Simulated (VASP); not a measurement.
Write the native input for VASP 6.6.1 that does the following.

| Property | Result |
| --- | --- |
| Task | single point |
| Functional | r2SCAN |
| Potentials or basis | VASP PAW PBE potentials, release 64 (Si) |
| Cutoff | 520 eV |
| k mesh | 6 × 6 × 4 |
| Occupations | gaussian, width 0.01 eV |
| Spin | no spin polarisation |
| Dipole correction | no |
| Further INCAR settings | ALGO = Normal; EDIFF = 1e-06; NBANDS = 16 |

The system is Si.

```
Si
1.0
     3.83212    0.00000    0.00000
    -1.91606    3.31871    0.00000
     0.00000    0.00000    6.34124
Si
4
Direct
  0.33333 0.66667 0.06306
  0.66667 0.33333 0.56306
  0.33333 0.66667 0.43694
  0.66667 0.33333 0.93694
```

One way to write it, as run:

POSCAR

```
Si
1.0
    3.8321167912      0.0000000000      0.0000000000
   -1.9160583956      3.3187104915      0.0000000000
    0.0000000000      0.0000000000      6.3412386945
Si
4
Direct
    0.3333333333      0.6666666667      0.0630612449
    0.6666666667      0.3333333333      0.5630612449
    0.3333333333      0.6666666667      0.4369387551
    0.6666666667      0.3333333333      0.9369387551
```

INCAR.step1

```
SYSTEM = Si
ALGO = Normal
EDIFF = 1E-4
ENCUT = 520
GGA = PE
ISMEAR = 0
LASPH = .TRUE.
LCHARG = .FALSE.
LREAL = .FALSE.
LWAVE = .TRUE.
NBANDS = 16
NELM = 100
PREC = Accurate
SIGMA = 0.01
```

INCAR.step2

```
SYSTEM = Si
ALGO = Normal
EDIFF = 1E-6
ENCUT = 520
ISIF = 2
ISMEAR = 0
ISTART = 1
LASPH = .TRUE.
LCHARG = .TRUE.
LELF = .TRUE.
LMIXTAU = .TRUE.
LREAL = .FALSE.
LVHAR = .TRUE.
LWAVE = .FALSE.
METAGGA = R2SCAN
NBANDS = 16
NELM = 100
PREC = Accurate
SIGMA = 0.01
```

KPOINTS

```
k-points
0
G
  6 6 4
  0 0 0
```

Potentials or basis: VASP PAW PBE potentials, release 64 (Si).

The run is started by

```console
$ cat potpaw_PBE.64/Si/POTCAR > POTCAR
$ cp INCAR.step1 INCAR
$ mpirun -np 1 vasp_std > vasp.out
$ cp INCAR.step2 INCAR
$ mpirun -np 1 vasp_std > vasp.out
```

It gave:

```json
{
  "Pressure": "-0.2 GPa",
  "Largest force": "0.009 eV/Å",
  "Band gap on the k mesh": "0.62 eV (least direct gap 1.38 eV)"
}
```

Caveat: the PAW data sets were made with another functional, which shifts forces and pressure a little.

Wall time 91 s on 1 thread of Intel(R) Xeon(R) 6975P-C (Granite Rapids), on a shared host, peak memory 0.19 GiB.
